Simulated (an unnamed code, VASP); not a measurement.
## Ba31H64 (V_Ba hop (4.2 A)): VASP beside the unnamed code

Wanted: the spread between two codes on one cell, functional and k mesh. The unnamed-code run is a path of several images between two structures; VASP solves one of them, and the two are compared there.

Main program and level: unnamed code; plane waves, with VASP 6.6.1 beside it; PBEsol.

### 1. Starting point

The cell holds 95 atoms: 31 Ba and 64 H. Its edges and angles: a = 13.286 Å, b = 10.572 Å, c = 15.416 Å, α = 90.0°, β = 90.0°, γ = 51.1°. It derives from BaH2 (BaH2 (Pnma)). Nearest the centre at fractional (0.443, 0.375, 0.556): H41 at 1.64 Å, Ba28 at 1.90 Å, H55 at 2.24 Å, H82 at 2.33 Å, H91 at 3.25 Å, H94 at 3.31 Å, H63 at 3.32 Å, H37 at 3.47 Å. The cell carries charge −2.

### 2. The unnamed code: path of images, PBEsol

The unnamed code runs on its default PAW (the set named soft_2) files.

With cell and atoms fixed, the geometry can't cause a difference; cores, projectors, grids and the points listed under the comparison can.

File input.yaml:

```yaml
crystal:
  lattice:
    - [13.28568982, 0.0, 0.0]
    - [6.64284491, 8.22469542, 0.0]
    - [0.0, 0.0, 15.41607431]
  atoms:
    - { symbol: Ba, position: [0.07114187, 0.62488116, 0.20152312] }
    - { symbol: Ba, position: [0.31756545, 0.1242166, 0.19393373] }
    - { symbol: Ba, position: [0.18234512, 0.87104415, 0.30704108] }
    - { symbol: Ba, position: [0.42817922, 0.3797883, 0.30720605] }
    - { symbol: Ba, position: [0.06780766, 0.12547479, 0.05501062] }
    - { symbol: Ba, position: [0.3194982, 0.62461818, 0.05487292] }
    - { symbol: Ba, position: [0.17885288, 0.37453822, 0.44501456] }
    - { symbol: Ba, position: [0.43522328, 0.87298896, 0.44522742] }
    - { symbol: H, position: [0.19883741, 0.12833372, 0.33899559] }
    - { symbol: H, position: [0.45530044, 0.62524366, 0.33633622] }
    - { symbol: H, position: [0.0492656, 0.37418383, 0.15549755] }
    - { symbol: H, position: [0.29949485, 0.87440897, 0.15556799] }
    - { symbol: H, position: [0.1737577, 0.62594816, 0.36805815] }
    - { symbol: H, position: [0.44699207, 0.12763346, 0.40528379] }
    - { symbol: H, position: [0.04866925, 0.87730203, 0.09204239] }
    - { symbol: H, position: [0.30137863, 0.37200326, 0.09204956] }
    - { symbol: H, position: [0.24508004, 0.87535958, 0.45919832] }
    - { symbol: H, position: [0.49455243, 0.37581458, 0.45944515] }
    - { symbol: H, position: [0.01277806, 0.62524457, 0.03799419] }
    - { symbol: H, position: [0.26105889, 0.1259663, 0.0353105] }
    - { symbol: H, position: [0.23952064, 0.36719716, 0.28515012] }
    - { symbol: H, position: [0.488001, 0.87745971, 0.28528289] }
    - { symbol: H, position: [0.01228023, 0.12246516, 0.21343139] }
    - { symbol: H, position: [0.26489336, 0.62519495, 0.2110984] }
    - { symbol: Ba, position: [0.07960227, 0.62485507, 0.68457302] }
    - { symbol: Ba, position: [0.31505385, 0.12801578, 0.69580632] }
    - { symbol: Ba, position: [0.18337078, 0.87566785, 0.80673856] }
    - { symbol: Ba, position: [0.43393074, 0.37461922, 0.80681968] }
    - { symbol: Ba, position: [0.07454566, 0.10668115, 0.55745039] }
    - { symbol: Ba, position: [0.18089523, 0.37744954, 0.94382285] }
    - { symbol: Ba, position: [0.43298861, 0.87446247, 0.94512623] }
    - { symbol: H, position: [0.19800438, 0.1307905, 0.84933491] }
    - { symbol: H, position: [0.4489885, 0.62505829, 0.85396294] }
    - { symbol: H, position: [0.0438065, 0.38074553, 0.65767829] }
    - { symbol: H, position: [0.2926929, 0.90076487, 0.67081961] }
    - { symbol: H, position: [0.20134029, 0.62511776, 0.91125263] }
    - { symbol: H, position: [0.45002553, 0.12441306, 0.90785665] }
    - { symbol: H, position: [0.0192837, 0.89846521, 0.5946957] }
    - { symbol: H, position: [0.29270707, 0.35110116, 0.59470203] }
    - { symbol: H, position: [0.23910162, 0.87634694, 0.96579986] }
    - { symbol: H, position: [0.49082495, 0.37318575, 0.96582328] }
    - { symbol: H, position: [0.00224836, 0.62484088, 0.53209584] }
    - { symbol: H, position: [0.26050616, 0.12073668, 0.53573181] }
    - { symbol: H, position: [0.23801854, 0.38053462, 0.78682839] }
    - { symbol: H, position: [0.48883554, 0.86811131, 0.78650875] }
    - { symbol: H, position: [0.01196484, 0.12394796, 0.71740534] }
    - { symbol: H, position: [0.27152976, 0.62500391, 0.71998202] }
    - { symbol: Ba, position: [0.57047789, 0.62462729, 0.19624199] }
    - { symbol: Ba, position: [0.8169253, 0.12556361, 0.19365465] }
    - { symbol: Ba, position: [0.68118414, 0.87705456, 0.30497514] }
    - { symbol: Ba, position: [0.93334735, 0.3730966, 0.30558866] }
    - { symbol: Ba, position: [0.56833605, 0.12409149, 0.05515468] }
    - { symbol: Ba, position: [0.81968739, 0.62469668, 0.05615486] }
    - { symbol: Ba, position: [0.68313739, 0.37681497, 0.44488214] }
    - { symbol: Ba, position: [0.92777895, 0.87584401, 0.44528481] }
    - { symbol: H, position: [0.7017057, 0.12231327, 0.3387599] }
    - { symbol: H, position: [0.9464457, 0.62542562, 0.34212169] }
    - { symbol: H, position: [0.54952275, 0.3744562, 0.15577566] }
    - { symbol: H, position: [0.7985393, 0.87532071, 0.15514257] }
    - { symbol: H, position: [0.70331661, 0.62466116, 0.39051085] }
    - { symbol: H, position: [0.94946253, 0.12322, 0.4050313] }
    - { symbol: H, position: [0.55034955, 0.87468908, 0.09392746] }
    - { symbol: H, position: [0.80046252, 0.37439664, 0.09344448] }
    - { symbol: H, position: [0.72858003, 0.88160045, 0.46536736] }
    - { symbol: H, position: [0.98597484, 0.36853919, 0.46576353] }
    - { symbol: H, position: [0.51353558, 0.62493511, 0.03753474] }
    - { symbol: H, position: [0.76162104, 0.12436956, 0.03508936] }
    - { symbol: H, position: [0.74100652, 0.37193743, 0.28512341] }
    - { symbol: H, position: [0.98090329, 0.88303082, 0.28559121] }
    - { symbol: H, position: [0.50940638, 0.12798456, 0.21356594] }
    - { symbol: H, position: [0.76408844, 0.62470938, 0.21320187] }
    - { symbol: Ba, position: [0.54940817, 0.6250321, 0.69045085] }
    - { symbol: Ba, position: [0.81836958, 0.12173471, 0.69537585] }
    - { symbol: Ba, position: [0.68135379, 0.87139162, 0.80270861] }
    - { symbol: Ba, position: [0.92784635, 0.37907409, 0.80289334] }
    - { symbol: Ba, position: [0.55604868, 0.14354326, 0.55765592] }
    - { symbol: Ba, position: [0.80301375, 0.62472911, 0.55490935] }
    - { symbol: Ba, position: [0.68226463, 0.37600783, 0.94486124] }
    - { symbol: Ba, position: [0.9328718, 0.87324043, 0.94370781] }
    - { symbol: H, position: [0.70350541, 0.12025552, 0.84892662] }
    - { symbol: H, position: [0.95184467, 0.62555023, 0.84132408] }
    - { symbol: H, position: [0.56892794, 0.34885935, 0.67069637] }
    - { symbol: H, position: [0.79961241, 0.86884192, 0.65763317] }
    - { symbol: H, position: [0.70199418, 0.62542282, 0.91118157] }
    - { symbol: H, position: [0.94921002, 0.12636572, 0.90793984] }
    - { symbol: H, position: [0.53897866, 0.89499953, 0.59794821] }
    - { symbol: H, position: [0.80937825, 0.35411385, 0.59700016] }
    - { symbol: H, position: [0.73817635, 0.87320805, 0.96306956] }
    - { symbol: H, position: [0.98663875, 0.37677629, 0.9631499] }
    - { symbol: H, position: [0.59481031, 0.62483358, 0.53304337] }
    - { symbol: H, position: [0.7560505, 0.12916125, 0.53582365] }
    - { symbol: H, position: [0.7324275, 0.38186937, 0.78622946] }
    - { symbol: H, position: [0.99356794, 0.8694951, 0.78671709] }
    - { symbol: H, position: [0.51043293, 0.12634138, 0.71742529] }
    - { symbol: H, position: [0.7462566, 0.62488472, 0.71461357] }
total_charge: -2
basis:
  ecutwfc: 420
  xc_grid: 2
hamiltonian:
  xc: pbesol
kpoints:
  mp_grid: { grid: [1, 1, 1], shift: [0.25, 0.25, 0.25] }
scf:
  occupations: { method: fixed }
  max_iter: 100
output:
  forces: true
neb:
  images: 5
  f_tol: 0.04
  climbing: true
  initial_path: idpp
  max_iterations: 45
  order_check: true
  final_atoms:
    - { symbol: Ba, position: [0.06693474, 0.62513669, 0.19336297] }
    - { symbol: Ba, position: [0.32106142, 0.12456504, 0.2012011] }
    - { symbol: Ba, position: [0.18333167, 0.87276112, 0.30536914] }
    - { symbol: Ba, position: [0.43242458, 0.37065389, 0.30695443] }
[... 2 atom lines left out ...]
    - { symbol: Ba, position: [0.17765242, 0.37544604, 0.44500652] }
    - { symbol: Ba, position: [0.42881824, 0.87436417, 0.44481668] }
    - { symbol: H, position: [0.19639042, 0.12513474, 0.34179062] }
    - { symbol: H, position: [0.44890987, 0.6279215, 0.33882543] }
    - { symbol: H, position: [0.048495, 0.37496167, 0.15492088] }
    - { symbol: H, position: [0.29917616, 0.87395695, 0.15532257] }
[... 5 atom lines left out ...]
    - { symbol: H, position: [0.49530822, 0.37490675, 0.45915465] }
[... 3 atom lines left out ...]
    - { symbol: H, position: [0.48947227, 0.86692915, 0.28491274] }
    - { symbol: H, position: [0.0140284, 0.12426397, 0.21287973] }
    - { symbol: H, position: [0.26232227, 0.62205256, 0.21329608] }
    - { symbol: Ba, position: [0.06817508, 0.62148068, 0.69502401] }
    - { symbol: Ba, position: [0.32967196, 0.12470442, 0.6842585] }
[... 1 atom line left out ...]
    - { symbol: Ba, position: [0.43321433, 0.37567981, 0.80661149] }
[... 4 atom lines left out ...]
    - { symbol: H, position: [0.4478197, 0.630721, 0.84914281] }
[... 2 atom lines left out ...]
    - { symbol: H, position: [0.1991066, 0.62628978, 0.90778296] }
    - { symbol: H, position: [0.45120251, 0.12504913, 0.91097341] }
[... 2 atom lines left out ...]
    - { symbol: H, position: [0.2365987, 0.8765191, 0.96292999] }
    - { symbol: H, position: [0.48908555, 0.37620205, 0.96564331] }
[... 2 atom lines left out ...]
    - { symbol: H, position: [0.24348448, 0.3693789, 0.7863902] }
[... 2 atom lines left out ...]
    - { symbol: H, position: [0.26165808, 0.62392022, 0.71716449] }
[... 1 atom line left out ...]
    - { symbol: Ba, position: [0.8204008, 0.1241952, 0.19598422] }
    - { symbol: Ba, position: [0.67816706, 0.87937284, 0.30690543] }
    - { symbol: Ba, position: [0.93113788, 0.37662697, 0.30466067] }
[... 2 atom lines left out ...]
    - { symbol: Ba, position: [0.68529706, 0.37276854, 0.44505281] }
    - { symbol: Ba, position: [0.9331543, 0.87626331, 0.44465629] }
[... 2 atom lines left out ...]
    - { symbol: H, position: [0.54949581, 0.37408851, 0.15546714] }
    - { symbol: H, position: [0.79953487, 0.87404904, 0.15552804] }
    - { symbol: H, position: [0.69697031, 0.62723202, 0.40483368] }
[... 2 atom lines left out ...]
    - { symbol: H, position: [0.80028695, 0.3743797, 0.09378692] }
    - { symbol: H, position: [0.74430631, 0.87564656, 0.45917614] }
[... 4 atom lines left out ...]
    - { symbol: H, position: [0.99100415, 0.87153379, 0.28492399] }
[... 2 atom lines left out ...]
    - { symbol: Ba, position: [0.56481011, 0.62803193, 0.69567099] }
[... 3 atom lines left out ...]
    - { symbol: Ba, position: [0.32457168, 0.60646331, 0.55723234] }
[... 1 atom line left out ...]
    - { symbol: Ba, position: [0.68298104, 0.37421639, 0.9449401] }
[... 1 atom line left out ...]
    - { symbol: H, position: [0.6988422, 0.12503844, 0.8538134] }
[... 1 atom line left out ...]
    - { symbol: H, position: [0.54235893, 0.40080757, 0.67066818] }
    - { symbol: H, position: [0.81871455, 0.84865552, 0.67015018] }
[... 2 atom lines left out ...]
    - { symbol: H, position: [0.54254981, 0.85095809, 0.59456227] }
    - { symbol: H, position: [0.78884228, 0.39456518, 0.59779861] }
[... 2 atom lines left out ...]
    - { symbol: H, position: [0.51060716, 0.62059201, 0.5355252] }
    - { symbol: H, position: [0.84480927, 0.12441263, 0.53283036] }
    - { symbol: H, position: [0.73863253, 0.36799238, 0.78622247] }
[... 1 atom line left out ...]
    - { symbol: H, position: [0.52187322, 0.12505496, 0.71960472] }
    - { symbol: H, position: [0.76029547, 0.6261228, 0.71718102] }
```

Launch:

```console
$ dft run input.yaml --threads 32 --pin off --max-ram 84787MiB --backend cuda --events-out ev --progress --plain --runs-dir out --max-vram 78GiB
```

Numbers of over 12 decimals in the logs are rounded to 6 here.

What it wrote:

```text
Warning: neb: disabling space-group detection — the band's intermediate images generally break the endpoint symmetry, so the full k-mesh is solved, and no spatial operation symmetrises the density, except that a semilocal band can use its path's symmetry ahead of convergence
Engine: dft, aarch64-unknown-linux-gnu
Pseudopotentials: kind: paw
Pseudopotential: Ba, paw, valence charge 10, recommended cutoff 420 eV (normal), Ba.paw
Pseudopotential: H, paw, valence charge 1, recommended cutoff 420 eV (normal), H.paw
Functional definition: PBEsol
  exchange = pbesol_x
  correlation = pbesol_c
parallel-image band execution: 3 concurrent image workers
NEB image 0
[...]
Crystal: 95 atoms, lattice volume = 1684.526 Å³
Basis set: ecut = 420 eV, 32911 PW (Γ), exchange–correlation on 180×144×216 points (8 copies of the dense FFT grid, shifted against one another)
Bands: 283, of which v1, the nominal top of the filled ones, is band 188 counted from 1 (187 counted from 0)
Symmetry: 1 space group operations
k-points: 1
Non-local potential: Ba, projectors of the file, l = 0: 3, l = 1: 2, l = 2: 2, l = 3: 2
Non-local potential: H, projectors of the file, l = 0: 2, l = 1: 1
PAW form: soft (Blöchl's): semilocal exchange-correlation on the pseudo side does not see the compensation charge
PAW frozen core: Ba, regenerated for the run's functional, and the local potential with it (the file was generated under x = pbe(κ = 0.804, μ = 0.219515), c = pbe(β = 0.066725))
PAW one-centre angular grid: Ba, 194 points (default); XC on 64 Gauss nodes
PAW one-centre angular grid: H, 110 points (default); XC on 64 Gauss nodes
Initial density: superposition of atomic densities (neutral atoms scaled as one to the charged cell's electrons: chi_scale 0, normalization atom), corrected by the library's trained network
Initial wavefunctions: pseudopotential atomic-orbital guess
[...]
Functional: x = pbesol(κ = 0.804, μ = 0.123457), c = pbesol(β = 0.046)
SCF iter   1: F=—  HF=-182777.252056 eV  |F-HF|=—  |Δ(HF+E_count)|=         —  Δρ=6.64e-3  dr2=8.82e-1  ethr=1.77e-3  ⟨swp⟩=9.0  Hψ=878  notcnv=0  defer=93
preconditioner: auto → Resta (q_TF=auto, 2.125 Å⁻¹)  ε∞=2.7  [insulator: Δε(μ)=2.568 eV  Ē_g=12.307 eV  n_scr=270 (ndim 8)  ℏωp=16.0 eV  f_vac=0.012  ε∞_Penn≈2.7]
SCF iter   2: F=—  HF=-182777.072024 eV  |F-HF|=—  |Δ(HF+E_count)|=   1.80e-1  Δρ=3.05e-3  dr2=1.66e-1  ethr=2.34e-4  ⟨swp⟩=8.0  Hψ=310  notcnv=0  defer=93
[...]
SCF iter   8: F=-182777.044098 eV  HF=-182777.044098 eV  |F-HF|=6.24e-8  |Δ(HF+E_count)|=   9.42e-7  Δρ=1.04e-6  dr2=5.04e-8  ethr=2.66e-11  ⟨swp⟩=5.0  Hψ=878  notcnv=0
SCF 1 converged in 8 iterations: F = -182777.044098 eV  dr2 = 5.04e-8
  greatest PAW one-centre occupation: 0.956 electrons in one spin orbital (limit 2), on the Ba atom at site 26 (counted from 0), in its partial waves of l = 0
[...]
NSCF: frozen V_eff on 1 k-points
NEB image 6
[...]
preconditioner: auto → Resta (q_TF=auto, 2.125 Å⁻¹)  ε∞=2.7  [insulator: Δε(μ)=2.568 eV  Ē_g=12.308 eV  n_scr=270 (ndim 8)  ℏωp=16.0 eV  f_vac=0.012  ε∞_Penn≈2.7]
[...]
SCF 2 converged in 8 iterations: F = -182777.044097 eV  dr2 = 5.02e-8
  greatest PAW one-centre occupation: 0.956 electrons in one spin orbital (limit 2), on the Ba atom at site 27 (counted from 0), in its partial waves of l = 0
[...]
NSCF: frozen V_eff on 1 k-points
NEB end point (image 0): max|allowed force component| = 5.760e-3 eV/Å (the criterion of neb.relax_end_points is 1.000e-2)
NEB end point (image 6): max|allowed force component| = 8.048e-3 eV/Å (the criterion of neb.relax_end_points is 1.000e-2)
NEB image 1
[...]
SCF 3 converged in 8 iterations: F = -182776.440169 eV  dr2 = 5.16e-8
NEB image 2
[...]
SCF 4 converged in 8 iterations: F = -182775.432948 eV  dr2 = 2.50e-8
NEB image 3
[...]
SCF 5 converged in 8 iterations: F = -182774.935128 eV  dr2 = 1.48e-8
NEB image 4
[...]
SCF 6 converged in 8 iterations: F = -182775.425018 eV  dr2 = 2.39e-8
NEB image 5
[...]
SCF 7 converged in 8 iterations: F = -182776.436776 eV  dr2 = 5.10e-8
NEB iter   1: max|band force component| = 1.561e0 eV/Å  barrier→ = 2.1090 eV  barrier← = 2.1090 eV  Δτ_max = 0.2000 Å  (56 SCF iters)
NEB image 1
[...]
SCF 8 converged in 8 iterations: F = -182776.167253 eV  dr2 = 2.47e-8
[...]
SCF 9 converged in 8 iterations: F = -182775.242810 eV  dr2 = 2.16e-8
[...]
SCF 14 converged in 8 iterations: F = -182776.009731 eV  dr2 = 1.00e-8
[...]
SCF 19 converged in 7 iterations: F = -182776.073265 eV  dr2 = 1.14e-8
[...]
SCF 24 converged in 7 iterations: F = -182776.123294 eV  dr2 = 4.80e-8
[...]
SCF 29 converged in 6 iterations: F = -182776.112518 eV  dr2 = 5.73e-8
[...]
SCF 34 converged in 7 iterations: F = -182776.102961 eV  dr2 = 5.74e-8
[...]
SCF 39 converged in 6 iterations: F = -182776.118829 eV  dr2 = 1.97e-8
[...]
SCF 44 converged in 7 iterations: F = -182776.123911 eV  dr2 = 2.55e-8
[...]
SCF 49 converged in 6 iterations: F = -182776.130623 eV  dr2 = 2.83e-8
[...]
SCF 54 converged in 5 iterations: F = -182776.132947 eV  dr2 = 4.12e-8
[...]
SCF 59 converged in 5 iterations: F = -182776.134141 eV  dr2 = 3.24e-8
[...]
SCF 64 converged in 5 iterations: F = -182776.134652 eV  dr2 = 3.91e-8
[...]
SCF 69 converged in 7 iterations: F = -182776.135395 eV  dr2 = 1.41e-9
[...]
SCF 74 converged in 8 iterations: F = -182776.090861 eV  dr2 = 6.09e-10
[...]
SCF 79 converged in 8 iterations: F = -182776.096959 eV  dr2 = 4.12e-10
[...]
SCF 84 converged in 8 iterations: F = -182776.918627 eV  dr2 = 1.09e-8
[...]
SCF 89 converged in 7 iterations: F = -182776.943690 eV  dr2 = 9.69e-8
[...]
SCF 94 converged in 8 iterations: F = -182776.104584 eV  dr2 = 2.07e-8
[...]
SCF 99 converged in 8 iterations: F = -182776.112966 eV  dr2 = 2.33e-8
[...]
SCF 104 converged in 8 iterations: F = -182776.114274 eV  dr2 = 2.86e-8
[...]
- { symbol: H, position: [0.019672, 0.899962, 0.597321] }
    - { symbol: H, position: [0.270319, 0.366088, 0.591018] }
    - { symbol: H, position: [0.238095, 0.875284, 0.960762] }
    - { symbol: H, position: [0.496297, 0.371518, 0.971926] }
    - { symbol: H, position: [0.00440303, 0.629171, 0.533444] }
    - { symbol: H, position: [0.256092, 0.121629, 0.533806] }
    - { symbol: H, position: [0.246640, 0.371007, 0.786755] }
    - { symbol: H, position: [0.491019, 0.870725, 0.786640] }
    - { symbol: H, position: [0.011919, 0.120697, 0.717348] }
    - { symbol: H, position: [0.303349, 0.587449, 0.701213] }
    - { symbol: Ba, position: [0.568511, 0.630506, 0.192386] }
    - { symbol: Ba, position: [0.818561, 0.127988, 0.192128] }
    - { symbol: Ba, position: [0.674315, 0.886646, 0.312671] }
    - { symbol: Ba, position: [0.933056, 0.377826, 0.304230] }
    - { symbol: Ba, position: [0.572581, 0.120022, 0.056991] }
    - { symbol: Ba, position: [0.820793, 0.625596, 0.056743] }
    - { symbol: Ba, position: [0.689545, 0.376801, 0.435126] }
    - { symbol: Ba, position: [0.920706, 0.886595, 0.448166] }
    - { symbol: H, position: [0.701308, 0.131906, 0.333166] }
    - { symbol: H, position: [0.941529, 0.631762, 0.344635] }
    - { symbol: H, position: [0.550816, 0.375824, 0.152289] }
    - { symbol: H, position: [0.796487, 0.878294, 0.157323] }
    - { symbol: H, position: [0.697547, 0.631206, 0.404169] }
    - { symbol: H, position: [0.950518, 0.124863, 0.402596] }
    - { symbol: H, position: [0.549602, 0.874197, 0.091363] }
    - { symbol: H, position: [0.802445, 0.376144, 0.091593] }
    - { symbol: H, position: [0.729468, 0.889354, 0.468798] }
    - { symbol: H, position: [0.976893, 0.377061, 0.465792] }
    - { symbol: H, position: [0.512857, 0.626040, 0.035124] }
    - { symbol: H, position: [0.765252, 0.122325, 0.034431] }
    - { symbol: H, position: [0.744233, 0.379440, 0.277170] }
    - { symbol: H, position: [0.977630, 0.887053, 0.287166] }
[...]
- { symbol: Ba, position: [0.556686, 0.619970, 0.693826] }
    - { symbol: Ba, position: [0.819355, 0.117183, 0.698271] }
    - { symbol: Ba, position: [0.685423, 0.869930, 0.803499] }
    - { symbol: Ba, position: [0.933423, 0.374543, 0.803161] }
    - { symbol: Ba, position: [0.486512, 0.302861, 0.571127] }
    - { symbol: Ba, position: [0.807107, 0.637707, 0.559039] }
    - { symbol: Ba, position: [0.685915, 0.374830, 0.945233] }
    - { symbol: Ba, position: [0.936495, 0.871918, 0.943255] }
[...]
- { symbol: H, position: [0.742329, 0.871843, 0.963259] }
    - { symbol: H, position: [0.988838, 0.375855, 0.963556] }
    - { symbol: H, position: [0.518807, 0.593309, 0.536226] }
    - { symbol: H, position: [0.739316, 0.151336, 0.539686] }
    - { symbol: H, position: [0.742936, 0.373851, 0.788058] }
    - { symbol: H, position: [1.000714, 0.865084, 0.786967] }
    - { symbol: H, position: [0.517737, 0.130824, 0.711235] }
    - { symbol: H, position: [0.752878, 0.623069, 0.716596] }
```

Wall time 39 s (1 × NVIDIA GB200 (shared by up to 2 runs) with 32 threads of Arm Neoverse V2, shared host); peak memory 2.3 GiB.

In the SCF lines HF is the Harris–Foulkes energy and dr2 the Hartree energy of the density residual, in eV; the loop may stop once dr2 is under the threshold and the program's other checks hold. Hψ counts applications of the Hamiltonian.

(Part 1 of 2 ends here.)

[Lines on the potential files, build, host, timing and source positions are cut from VASP's logs without a mark.]

[Logs are printed without paths, hosts, clocks, repeated set-up lines and the standing remarks that a program may print on its own settings, such as how far it seeks lower states.]

[Hosts, paths, dates, database ids (printed as entryN), source tags and the programs' standing remarks are cut or masked in the printed files.]

[VASP runs that did not converge can be left out without a line of their own.]
